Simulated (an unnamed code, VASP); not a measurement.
# LaSiIr: VASP beside the unnamed code, part 3 of 3

Aim: how closely do two programs agree when they are given the same cell, functional and k mesh? The cell is taken from a series of runs on this material, whose earlier steps may have relaxed, scaled, displaced or heated it; both programs get it as it stands.

VASP 6.6.1 and the unnamed code.

So far: The structure; VASP: relaxation of cell and atoms, PBE with D3(BJ); the unnamed code: relaxation of cell and atoms, PBE with D3(BJ); Side by side.

## Step 5: VASP: relaxation of cell and atoms, BLYP with D3(BJ)

Level of this step: BLYP with D3(BJ); plane waves and PAW (La, Si, Ir) (VASP).

The relaxed volume is the usual yardstick between codes: in a stiff, nearly cubic crystal its relative difference is about their pressure difference at one cell divided by the bulk modulus.

The input, INCAR:

```
SYSTEM = LaSiIr
PREC = Accurate
ENCUT = 500
EDIFF = 1E-07
NELM = 200
ISMEAR = 0
SIGMA = 0.1
LREAL = .FALSE.
ALGO = Normal
GGA = B5
ALDAX = 1
AGGAX = 1
AGGAC = 1
ALDAC = 0
IVDW = 12
VDW_S6 = 1
VDW_S8 = 2.6996
VDW_A1 = 0.4298
VDW_A2 = 4.2359
NBANDS = 60
LASPH = .TRUE.
LORBIT = 11
LWAVE = .FALSE.
LCHARG = .FALSE.
ISIF = 3
IBRION = 2
NSW = 80
EDIFFG = -0.005
GGA_COMPAT = .FALSE.
NELMIN = 4
LMAXMIX = 6
KPAR = 2
```

The input, POSCAR:

```
LaSiIr
1.0
    6.3630000000      0.0000000000      0.0000000000
    0.0000000000      6.3630000000      0.0000000000
    0.0000000000      0.0000000000      6.3630000000
La Si Ir
4 4 4
Direct
    0.1325000786      0.1325000786      0.1325000786
    0.3674999214      0.8675000786      0.6324999214
    0.6324999214      0.3674999214      0.8675000786
    0.8675000786      0.6324999214      0.3674999214
    0.8390000000      0.8390000000      0.8390000000
    0.6610000000      0.1610000000      0.3390000000
    0.3390000000      0.6610000000      0.1610000000
    0.1610000000      0.3390000000      0.6610000000
    0.4230000000      0.4230000000      0.4230000000
    0.0770000000      0.5770000000      0.9230000000
    0.9230000000      0.0770000000      0.5770000000
    0.5770000000      0.9230000000      0.0770000000
```

The input, KPOINTS:

```
Automatic mesh
0
Gamma
6 6 6
0 0 0
```

PAW data sets: La, Si and Ir (PBE family, release 64).

On the command line:

```bash
> mpirun -np 2 vasp_std
```

Numbers of over 12 decimals in the logs are rounded to 6 here.

Output:

```text
[banner, memory and clock lines left out]
running    2 mpi-ranks, on    1 nodes
[...]
|                                                                             |
|               ----> ADVICE to this user running VASP <----                  |
|                                                                             |
|     You enforced a specific xc type in the INCAR file but a different       |
|     [... a line on the potential file left out ...]
|     I HOPE YOU KNOW WHAT YOU ARE DOING!                                     |
|                                                                             |

 LDA part: xc-table for (Slater(with rela. corr.)+VWN5), standard interpolation
 POSCAR, INCAR and KPOINTS ok, starting setup
[...]
entering main loop
       N       E                     dE             d eps       ncg     rms          rms(c)
DAV:   1     0.103981764554E+04    0.10398E+04   -0.33762E+04  2880   0.213E+03
DAV:   2     0.234515634308E+03   -0.80530E+03   -0.75701E+03  3488   0.413E+02
DAV:   3    -0.116247560645E+01   -0.23568E+03   -0.22653E+03  4264   0.237E+02
DAV:   4    -0.660800652732E+02   -0.64918E+02   -0.60648E+02  5208   0.972E+01
[...]
DAV:  26    -0.765348054237E+02   -0.11567E-05   -0.22374E-05  5464   0.253E-02    0.857E-03
DAV:  27    -0.765348048500E+02    0.57368E-06   -0.45935E-06  4864   0.149E-02    0.677E-03
DAV:  28    -0.765348047522E+02    0.97853E-07   -0.52093E-07  2880   0.466E-03
   1 F= -.90357830E+02 E0= -.90346238E+02  d E =-.903578E+02
[... from here on, the cycles between the ionic steps are left out ...]
  13 F= -.90428709E+02 E0= -.90417717E+02  d E =-.113825E-03
  14 F= -.90428748E+02 E0= -.90417755E+02  d E =-.153665E-03
  15 F= -.90428791E+02 E0= -.90417793E+02  d E =-.196694E-03
  16 F= -.90428795E+02 E0= -.90417795E+02  d E =-.200246E-03
  17 F= -.90428820E+02 E0= -.90417824E+02  d E =-.254334E-04
  18 F= -.90428830E+02 E0= -.90417836E+02  d E =-.352539E-04
  19 F= -.90428832E+02 E0= -.90417836E+02  d E =-.365924E-04
  20 F= -.90428846E+02 E0= -.90417853E+02  d E =-.141067E-04
  21 F= -.90428872E+02 E0= -.90417888E+02  d E =-.406761E-04
  22 F= -.90428883E+02 E0= -.90417898E+02  d E =-.103648E-04
  23 F= -.90428913E+02 E0= -.90417927E+02  d E =-.408851E-04
[...]
reached required accuracy - stopping structural energy minimisation
```

Hardware: 2 MPI ranks of Intel Xeon 6975P-C (Granite Rapids), shared host.

Parts of OUTCAR (step 5):

```text
 Edisp (eV)  -13.75228

 Edisp (eV)  -13.75322

  Total       0.00890     0.00890     0.00890    -0.00000     0.00000     0.00000
  in kB       0.05501     0.05501     0.05501    -0.00000     0.00000     0.00000
  external pressure =        0.06 kB  Pullay stress =        0.00 kB

 POSITION                                       TOTAL-FORCE (eV/Angst)
 -----------------------------------------------------------------------------------
      0.84215      0.84215      0.84215        -0.002853     -0.002853     -0.002853
      2.34569      5.53353      4.02999         0.002853      0.002853     -0.002853
      4.02999      2.34569      5.53353        -0.002853      0.002853      0.002853
      5.53353      4.02999      2.34569         0.002853     -0.002853      0.002853
      5.35044      5.35044      5.35044         0.000385      0.000385      0.000385
      4.21308      1.02524      2.16260        -0.000385     -0.000385      0.000385
      2.16260      4.21308      1.02524         0.000385     -0.000385     -0.000385
      1.02524      2.16260      4.21308        -0.000385      0.000385     -0.000385
      2.74398      2.74398      2.74398         0.000015      0.000015      0.000015
      0.44386      3.63170      5.93182        -0.000015     -0.000015      0.000015
      5.93182      0.44386      3.63170         0.000015     -0.000015     -0.000015
      3.63170      5.93182      0.44386        -0.000015      0.000015     -0.000015
 -----------------------------------------------------------------------------------
    total drift:                                0.000223      0.000856      0.002071

  FREE ENERGIE OF THE ION-ELECTRON SYSTEM (eV)
  ---------------------------------------------------
  free  energy   TOTEN  =       -90.4289131164 eV

  energy  without entropy=      -90.4069411051  energy(sigma->0) =      -90.41792711

[... 2 parts as in an earlier step ...]

[... 2 further parts left out ...]
[key lines of the parts left out:]
E-fermi :   9.0613
```

## Step 6: unnamed code: relaxation of cell and atoms, BLYP with D3(BJ)

The same cell, functional (in two slightly different forms), mesh and smearing now go to the unnamed code, which takes its cutoff from its data sets.

The cell is taken from a series of runs on this material, whose earlier steps may have relaxed, scaled, displaced or heated it; both programs get it as it stands.

The input, input.yaml:

```yaml
crystal:
  lattice:
    - [6.363, 0.0, 0.0]
    - [0.0, 6.363, 0.0]
    - [0.0, 0.0, 6.363]
  atoms:
    - { symbol: La, position: [0.1325, 0.1325, 0.1325] }
    - { symbol: La, position: [0.3675, 0.8675, 0.6325] }
    - { symbol: La, position: [0.6325, 0.3675, 0.8675] }
    - { symbol: La, position: [0.8675, 0.6325, 0.3675] }
    - { symbol: Si, position: [0.839, 0.839, 0.839] }
    - { symbol: Si, position: [0.661, 0.161, 0.339] }
    - { symbol: Si, position: [0.339, 0.661, 0.161] }
    - { symbol: Si, position: [0.161, 0.339, 0.661] }
    - { symbol: Ir, position: [0.423, 0.423, 0.423] }
    - { symbol: Ir, position: [0.077, 0.577, 0.923] }
    - { symbol: Ir, position: [0.923, 0.077, 0.577] }
    - { symbol: Ir, position: [0.577, 0.923, 0.077] }
kpoints:
  mp_grid: { grid: [6, 6, 6] }
hamiltonian:
  xc: blyp
  dispersion: d3bj
scf:
  occupations: { method: gaussian, width: 0.1 }
output:
  forces: true
  stress: true
  eigenvalues: true
  write_density: true
  write_potential: true
  elf: true
  volumetric_format: npy
relax:
  adjacent_minimum: "off"
  f_tol: 0.005
  max_steps: 60
  cell: { stress_tol: 0.03 }
```

On the command line:

```bash
> dft run input.yaml --threads 4 --pin off --max-ram 16384MiB --backend cpu --events-out ev --progress --plain --runs-dir out
```

Output:

```text
[...]
Crystal: 12 atoms, lattice volume = 257.624 Å³
Basis set: ecut = 420 eV, 5041 PW (Γ), exchange–correlation on 90×90×90 points (8 copies of the dense FFT grid, shifted against one another)
Bands: 77, of which v1, the nominal top of the filled ones, is band 64 counted from 1 (63 counted from 0)
Symmetry: 12 space group operations
[...]
- { symbol: Si, position: [0.839534, 0.839534, 0.839534] }
    - { symbol: Si, position: [0.660466, 0.160466, 0.339534] }
    - { symbol: Si, position: [0.339534, 0.660466, 0.160466] }
    - { symbol: Si, position: [0.160466, 0.339534, 0.660466] }
    - { symbol: Ir, position: [0.429652, 0.429652, 0.429652] }
    - { symbol: Ir, position: [0.070348, 0.570348, 0.929652] }
    - { symbol: Ir, position: [0.929652, 0.070348, 0.570348] }
    - { symbol: Ir, position: [0.570348, 0.929652, 0.070348] }
[key lines of the parts left out:]
SCF converged after 4 iterations
Free energy (F): -75502.464272 eV
Fermi energy:    14.400805 eV
P = ⅓ Tr σ = -0.0008 GPa (-0.008 kbar)
```

The job ended after 100 s (4 threads of Arm Neoverse V2, shared host; peak memory 1 GiB).

## Step 7: Side by side

What differs besides the data sets and the points named for the pairs above, as far as they apply: the data sets hold 128 valence electrons in the unnamed code (on its default PAW (the set named soft_2) files) and 96 in VASP; the unnamed code makes its cores anew for this functional, VASP keeps those of its PBE data sets; VASP's log shows a relativistic correction to its local exchange, the unnamed code's none. Total energies have different zeros and are not compared.

The two programs side by side:

```
                                         quantity  unnamed   VASP  difference
                                      volume (Å³)  258.22  259.17     -0.37 %
edge a after relaxation, in the typed setting (Å)   6.368   6.376     -0.12 %
```

## Step 8: What came out

* difference in volume (relaxation of cell and atoms, PBE with D3(BJ)): 0.029 %
* difference in volume (relaxation of cell and atoms, BLYP with D3(BJ)): -0.37 %

**Reading.** The difference in volume is -0.37 % (relaxation of cell and atoms, BLYP with D3(BJ)), within the 1.2 % picked in this series as the mark of a large difference, as far as the stopping tolerances let one tell. The data sets hold unlike numbers of valence electrons (128 in the unnamed code and 96 in VASP), so part of the differences may come from the potentials. 1 further pair of this series is not shown here. How closely two codes agree says nothing of how well the functional describes the real material.

[Lines on the potential files, build, host, timing and source positions are cut from VASP's logs without a mark.]

[Logs are printed without paths, hosts, clocks, repeated set-up lines and the standing remarks that a program may print on its own settings, such as how far it seeks lower states.]

[Hosts, paths, dates, database ids (printed as entryN), source tags and the programs' standing remarks are cut or masked in the printed files.]

[VASP runs that did not converge can be left out without a line of their own.]
